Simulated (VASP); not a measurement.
# K3ScV2O8 (P1) in VASP: a series of runs

The runs below take K3ScV2O8 through single point, with PBEsol.

Everything below comes from runs of VASP 6.6.1. Logs are shortened: lines on timing, memory, paths and dates and some standing lists are left out, and cuts for length are marked.

### 1 The cell of the first run

The typed cell holds 14 atoms: a = 5.951 Å, b = 5.951 Å, c = 7.637 Å, α = 90.00°, β = 90.00°, γ = 120.00°.

### 2 Single point, PBEsol, collinear spin, ferromagnetic start

INCAR

```
SYSTEM = K3ScV2O8
ALGO = Normal
EDIFF = 1E-6
ENCUT = 520
GGA = PS
ISIF = 2
ISMEAR = -1
ISPIN = 2
LASPH = .TRUE.
LCHARG = .TRUE.
LELF = .TRUE.
LMAXMIX = 4
LORBIT = 11
LREAL = .FALSE.
LVHAR = .TRUE.
LWAVE = .FALSE.
MAGMOM = 0 0 0 0 1.5 1.5 0 0 0 0 0 0 0 0
NBANDS = 73
NELM = 150
PREC = Accurate
SIGMA = 0.05
```

KPOINTS

```
k-points
0
G
  2 2 1
  0 0 0
```

POSCAR

```
K3ScV2O8
1.0
    5.9506010000      0.0000000000      0.0000000000
   -2.9753000000      5.1533710000      0.0000000000
    0.0000000000      0.0000000000      7.6365980000
K Sc V O
3 1 2 8
Direct
    0.3178210171      0.7718636985      0.7873008374
    0.6476677456      0.2868995848      0.2809235212
   -0.0373754972      0.0948117261     -0.0681062431
   -0.0017702034     -0.0310670433      0.4905325644
    0.3226442647      0.6099308588      0.2818663494
    0.6609004855      0.3552431991      0.7215778544
    0.3224553900      0.5955713260      0.0710394864
    0.6524469859      0.2488662276      0.9179218285
    0.1672283628      0.7764626300      0.3723516676
    0.8314298206      0.2408520559      0.6179715104
    0.1819290598      0.2912268494      0.3191997274
    0.7713240925      0.6829704285      0.6836159243
    0.6659147504      0.7778015594      0.3380955761
    0.3253265148      0.1868679744      0.6585916923
```

Potentials or basis: VASP PAW PBE potentials, release 64 (K_sv, Sc_sv, V_sv, O).

Started as:

```console
$ cat potpaw_PBE.64/K_sv/POTCAR potpaw_PBE.64/Sc_sv/POTCAR potpaw_PBE.64/V_sv/POTCAR potpaw_PBE.64/O/POTCAR > POTCAR
$ mpirun -np 1 vasp_std > vasp.out
```

OUTCAR:

```text
SYSTEM = K3ScV2O8
   EDIFF = 1E-6
   ENCUT = 520
   GGA = PS
   ISIF = 2
   ISMEAR = -1
   ISPIN = 2
   LASPH = .TRUE.
   LORBIT = 11
   LREAL = .FALSE.
   NELM = 150
   PREC = Accurate

 ion  position               nearest neighbor table
   1  0.318  0.772  0.787-   7 2.41  14 2.64   8 2.71   6 3.06   3 3.50   4 3.52   3 3.66   3 3.67

   2  0.648  0.287  0.281-   8 2.78  11 2.80  10 2.86   5 3.34   3 3.75
   3  0.963  0.095  0.932-   8 2.44  10 2.79  12 2.85  14 2.85   7 2.87   6 3.31   4 3.48   1 3.50
                             1 3.66   1 3.67   2 3.75
   4  0.998  0.969  0.491-   9 2.07  13 2.08  11 2.12  14 2.14  12 2.14  10 2.48   3 3.48   1 3.52

   5  0.323  0.610  0.282-   7 1.61  11 1.67   9 1.80  13 1.82   2 3.34
   6  0.661  0.355  0.722-   8 1.62  10 1.68  12 1.74  14 1.79   1 3.06   3 3.31
   7  0.322  0.596  0.071-   5 1.61   1 2.41   3 2.87
   8  0.652  0.249  0.918-   6 1.62   3 2.44   1 2.71   2 2.78
   9  0.167  0.776  0.372-   5 1.80   4 2.07
  10  0.831  0.241  0.618-   6 1.68   4 2.48   3 2.79   2 2.86
  11  0.182  0.291  0.319-   5 1.67   4 2.12   2 2.80
  12  0.771  0.683  0.684-   6 1.74   4 2.14   3 2.85
  13  0.666  0.778  0.338-   5 1.82   4 2.08
  14  0.325  0.187  0.659-   6 1.79   4 2.14   1 2.64   3 2.85

  LATTYP: Found a hexagonal cell.
 ALAT       =     5.9506010000
 C/A-ratio  =     1.2833322214

  Lattice vectors:

 A1 = (   5.9506010000,   0.0000000000,   0.0000000000)
 A2 = (  -2.9753000000,   5.1533710000,   0.0000000000)
 A3 = (   0.0000000000,   0.0000000000,   7.6365980000)

Analysis of symmetry for initial positions (statically):
=====================================================================
 Subroutine PRICEL returns:
 Original cell was already a primitive cell.

 Routine SETGRP: Setting up the symmetry group for a
 hexagonal supercell.

 Subroutine GETGRP returns: Found  1 space group operations
 (whereof  1 operations were pure point group operations)
 out of a pool of 24 trial point group operations.

The static configuration has the point symmetry C_1 .

Analysis of symmetry for dynamics (positions and initial velocities):
=====================================================================
 Subroutine PRICEL returns:
 Original cell was already a primitive cell.

 Routine SETGRP: Setting up the symmetry group for a
 hexagonal supercell.

 Subroutine GETGRP returns: Found  1 space group operations
 (whereof  1 operations were pure point group operations)
 out of a pool of 24 trial point group operations.

The dynamic configuration has the point symmetry C_1 .

Analysis of structural, dynamic, and magnetic symmetry:
=====================================================================
 Subroutine PRICEL returns:
 Original cell was already a primitive cell.

 Routine SETGRP: Setting up the symmetry group for a
 hexagonal supercell.

 Subroutine GETGRP returns: Found  1 space group operations
 (whereof  1 operations were pure point group operations)
 out of a pool of 24 trial point group operations.

The overall configuration has the point symmetry C_1 .

 Subroutine INISYM returns: Found  1 space group operations
 (whereof  1 operations are pure point group operations),
 and found     1 'primitive' translations

----------------------------------------------------------------------------------------

                                     Primitive cell

  volume of cell :     234.1813

  direct lattice vectors                    reciprocal lattice vectors
     5.950601000  0.000000000  0.000000000     0.168050252  0.097023854  0.000000000
    -2.975300000  5.153371000  0.000000000     0.000000000  0.194047741  0.000000000
     0.000000000  0.000000000  7.636598000     0.000000000  0.000000000  0.130948362

  length of vectors
     5.950601000  5.950600201  7.636598000     0.194047715  0.194047741  0.130948362

  position of ions in fractional coordinates (direct lattice)
     0.317821017  0.771863698  0.787300837
     0.647667746  0.286899585  0.280923521
     0.962624503  0.094811726  0.931893757
     0.998229797  0.968932957  0.490532564
     0.322644265  0.609930859  0.281866349
     0.660900486  0.355243199  0.721577854
     0.322455390  0.595571326  0.071039486
     0.652446986  0.248866228  0.917921828
     0.167228363  0.776462630  0.372351668
     0.831429821  0.240852056  0.617971510
     0.181929060  0.291226849  0.319199727
     0.771324093  0.682970428  0.683615924
[... 43 lines left out ...]

 Found      4 irreducible k-points:

 Following reciprocal coordinates:
            Coordinates               Weight
  0.000000  0.000000  0.000000      1.000000
  0.500000  0.000000  0.000000      1.000000
  0.000000  0.500000  0.000000      1.000000
  0.500000  0.500000  0.000000      1.000000
   k-points           NKPTS =      4   k-points in BZ     NKDIM =      4   number of bands    NBANDS=     73
   number of dos      NEDOS =    301   number of ions     NIONS =     14
   total plane-waves  NPLWV = 138240
   dimension x,y,z NGX =    48 NGY =   48 NGZ =   60
   dimension x,y,z NGXF=    96 NGYF=   96 NGZF=  120
   ions per type =               3   1   2   8
   NGX,Y,Z   is equivalent  to a cutoff of  13.41, 13.41, 13.06 a.u.
   NGXF,Y,Z  is equivalent  to a cutoff of  26.82, 26.82, 26.12 a.u.
 SYSTEM =  K3ScV2O8
   PREC   = accura    normal or accurate (medium, high low for compatibility)
   ISTART =      0    job   : 0-new  1-cont  2-samecut
   ICHARG =      2    charge: 1-file 2-atom 10-const
   ISPIN  =      2    spin polarized calculation?
   LNONCOLLINEAR =      F non collinear calculations
   LSORBIT =      F    spin-orbit coupling
   LASPH  =      T    aspherical Exc in radial PAW
   ENCUT  =  520.0 eV  38.22 Ry    6.18 a.u.  11.06 11.06 14.20*2*pi/ulx,y,z
   NELM   =    150;   NELMIN=  2; NELMDL= -5     # of ELM steps
   EDIFF  = 0.1E-05   stopping-criterion for ELM
   LREAL  =      F    real-space projection
   EDIFFG = 0.1E-04   stopping-criterion for IOM
   NSW    =      0    number of steps for IOM
   IBRION =     -1    ionic relax: 0-MD 1-quasi-New 2-CG
   NFREE  =      0    steps in history (QN), initial steepest desc. (CG)
   ISIF   =      2    stress and relaxation
   ISYM   =      2    0-nonsym 1-usesym 2-fastsym
   POTIM  = 0.5000    time-step for ionic-motion
   TEBEG  =    0.0;   TEEND  =   0.0 temperature during run
   PSTRESS=    0.0 pullay stress
   NELECT =     112.0000    total number of electrons
   NUPDOWN=      -1.0000    fix difference up-down
   EMIN   =  10.00;   EMAX   =-10.00  energy-range for DOS
   EFERMI =   0.00;   METHOD = LEGACY
   ISMEAR =    -1;   SIGMA  =   0.05  broadening in eV -4-tet -1-fermi 0-gaus
   EFERMI_NEDOS =   21; number of points for ismear=-14 and -15
   IALGO  =     38    algorithm
   IMIX   =      4    mixing-type and parameters
     AMIX     =   0.40;   BMIX     =  1.00
     AMIX_MAG =   1.60;   BMIX_MAG =  1.00
  volume/ion in A,a.u.               =      16.73       112.88
  Fermi-wavevector in a.u.,A,eV,Ry     =   1.280256  2.419333 22.300699  1.639055
  Thomas-Fermi vector in A             =   2.412694
   LORBIT       =     11    0 simple, 1 ext, 2 COOP (PROOUT), +10 PAW based schemes
   GGA     = PS    functional components
   LHFCALC =     F    Hartree Fock is set to
   AEXX    =    0.0000 exact exchange contribution
   IVDW    =     0    specifies the selected vdW correction
   LEPSILON=     F    determine dielectric tensor
   LRPA    =     F    only Hartree local field effects (RPA)
 spin polarized calculation
  energy-cutoff  :      520.00
  volume of cell :      234.18
 maximum number of plane-waves:      6320
 NGX is ok and might be reduce to    48
   NGX = 23   NGY = 23   NGZ = 29

 number of electron     112.0000006 magnetization      -0.0000123

 number of electron     112.0000006 magnetization       0.0001330

 Free energy of the ion-electron system (eV)
  ---------------------------------------------------
  ext. energy  EPLUGINS =         0.00000000
  ---------------------------------------------------
  free energy    TOTEN  =      -105.49378563 eV

  energy without entropy =     -105.49378563  energy(sigma->0) =     -105.49378563

 E-fermi :   1.2658     XC(G=0):  -9.1059

 val. band max:        0.0153772818   @ k =   0.5000   0.5000   0.0000
 cond. band min:       3.0843822705   @ k =   0.0000   0.0000   0.0000
 fundamental gap:      3.0690049887
 Fermi energy:         1.2658429650

 spin component 1

 k-point     1 :       0.0000    0.0000    0.0000
  band No.  band energies     occupation
      1     -63.3989      1.00000
      2     -63.2118      1.00000
      3     -47.3910      1.00000
      4     -37.6178      1.00000
      5     -37.5394      1.00000
      6     -37.4613      1.00000
[... 273 lines left out ...]
     67       5.4977      0.00000
     68       5.6512      0.00000
 Fermi energy:         1.2658429650

 spin component 2

 k-point     1 :       0.0000    0.0000    0.0000
  band No.  band energies     occupation
      1     -63.3990      1.00000
      2     -63.2118      1.00000
      3     -47.3910      1.00000
      4     -37.6178      1.00000
      5     -37.5394      1.00000
      6     -37.4613      1.00000
[... 273 lines left out ...]
     67       5.4977      0.00000
     68       5.6512      0.00000
 [bands above 68 left out]

------------------------ aborting loop because EDIFF is reached ----------------------------------------

  FORCE on cell =-STRESS in cart. coord.  units (eV):
  Direction    XX          YY          ZZ          XY          YZ          ZX
  --------------------------------------------------------------------------------------
  -------------------------------------------------------------------------------------
  Total       -6.6234016     -1.8098213      7.9121220     -2.2291180     -4.8212702      1.3286457
  in kB      -45.3147410    -12.3820945     54.1316651    -15.2507594    -32.9852580      9.0900776
  external PRESSURE =      -1.1883901 kB  Pullay stress =       0.0000000 kB

 VOLUME and BASIS-vectors are now :
 -----------------------------------------------------------------------------
  energy-cutoff  :      520.00
  volume of cell :      234.18
      direct lattice vectors                 reciprocal lattice vectors
     5.950601000  0.000000000  0.000000000     0.168050252  0.097023854  0.000000000
    -2.975300000  5.153371000  0.000000000     0.000000000  0.194047741  0.000000000
     0.000000000  0.000000000  7.636598000     0.000000000  0.000000000  0.130948362

 POSITION                                       TOTAL-FORCE (eV/Angst)
 -----------------------------------------------------------------------------------
     -0.40530      3.97770      6.01230         0.134847     -0.457603     -0.729914
      3.00040      1.47850      2.14530         0.019177      0.024861      0.014403
      5.44610      0.48860      7.11650         0.647405     -0.149207      0.309673
      3.05720      4.99327      3.74600        -0.215388     -0.024120     -0.140101
      0.10520      3.14320      2.15250         1.260256      2.364530      1.815206
      2.87580      1.83070      5.51040        -2.418861     -0.291359     -2.191231
      0.14680      3.06920      0.54250        -0.488876      0.569987     -2.003829
      3.14200      1.28250      7.00980        -0.066448      0.063013      2.982635
     -1.31510      4.00140      2.84350         0.481926     -0.407163     -0.231933
      4.23090      1.24120      4.71920         0.943488     -0.436318     -1.021721
      0.21610      1.50080      2.43760        -0.230276     -1.716081      1.079721
      2.55780      3.51960      5.22050         0.764455      0.966489      0.434884
      1.64840      4.00830      2.58190        -1.289318     -0.444349     -0.151280
      1.37990      0.96300      5.02940         0.457612     -0.062681     -0.166513
 -----------------------------------------------------------------------------------
    total drift:                                0.000605      0.000143     -0.001539

  FREE ENERGIE OF THE ION-ELECTRON SYSTEM (eV)
  ---------------------------------------------------
  free  energy   TOTEN  =      -105.4937856269 eV

  energy  without entropy=     -105.4937856269  energy(sigma->0) =     -105.49378563

 total charge

# of ion       s       p       d       tot
------------------------------------------
    1        1.959   5.577   0.043   7.579
    2        1.954   5.573   0.026   7.553
    3        1.955   5.573   0.038   7.566
    4        2.190   6.216   0.954   9.360
    5        2.418   6.461   3.339  12.218
    6        2.430   6.492   3.393  12.316
    7        1.589   3.430   0.000   5.019
    8        1.584   3.450   0.000   5.034
    9        1.562   3.424   0.000   4.986
   10        1.573   3.420   0.000   4.994
   11        1.575   3.463   0.000   5.038
   12        1.566   3.439   0.000   5.005
   13        1.563   3.415   0.000   4.977
   14        1.561   3.430   0.000   4.992
--------------------------------------------------
tot         25.480  63.363   7.793  96.636

 magnetization (x)

# of ion       s       p       d       tot
------------------------------------------
    1        0.000   0.000   0.000   0.000
    2       -0.000  -0.000  -0.000  -0.000
    3       -0.000  -0.000  -0.000  -0.000
    4        0.000   0.000   0.000   0.000
    5        0.000   0.000  -0.000   0.000
    6        0.000   0.000  -0.000  -0.000
    7       -0.000  -0.000   0.000  -0.000
    8       -0.000  -0.000   0.000  -0.000
    9       -0.000  -0.000   0.000  -0.000
   10       -0.000  -0.000   0.000  -0.000
   11       -0.000  -0.000   0.000  -0.000
   12       -0.000  -0.000   0.000  -0.000
   13       -0.000  -0.000   0.000  -0.000
   14       -0.000  -0.000   0.000  -0.000
--------------------------------------------------
tot         -0.000  -0.000   0.000  -0.000
```

Wall time 5.4 min (1 thread of Intel Xeon Platinum 8488C (Sapphire Rapids), shared host); peak memory 0.53 GiB.

What came out:

| Item | Value |
| --- | --- |
| Free energy | -105.4938 eV |
| Pressure | -0.1 GPa |
| Largest force | 3.277 eV/Å |
| Band gap on the k mesh | 3.07 eV (least direct gap 3.10 eV) |
| Net moment | 0.00 μB per cell |
| Valence electrons inside the program's atomic spheres | K 7.58, 7.55, 7.57; Sc 9.36; V 12.22, 12.32; O 5.02, 5.03, 4.99, 5.04, 5.00, 4.98 (each value once) |

Forces on the atoms (eV/Å):
```
K    0.135 -0.458 -0.730
K    0.019  0.025  0.014
K    0.647 -0.149  0.310
Sc  -0.215 -0.024 -0.140
V    1.260  2.365  1.815
V   -2.419 -0.291 -2.191
O   -0.489  0.570 -2.004
O   -0.066  0.063  2.983
O    0.482 -0.407 -0.232
O    0.943 -0.436 -1.022
O   -0.230 -1.716  1.080
O    0.764  0.966  0.435
O   -1.289 -0.444 -0.151
O    0.458 -0.063 -0.167
```

Stress tensor (GPa, compression positive):
```
-4.53 -1.53  0.91
-1.53 -1.24 -3.30
 0.91 -3.30  5.41
```

Caveat: the k points lie up to 0.82 Å⁻¹ apart; the atoms stand as in a frame of molecular dynamics; the moments typed at the start vanished in this run; the PAW data sets were made with another functional, which shifts forces and pressure a little. A k mesh can miss the band edges.

(Part 1 of 2 ends here.)
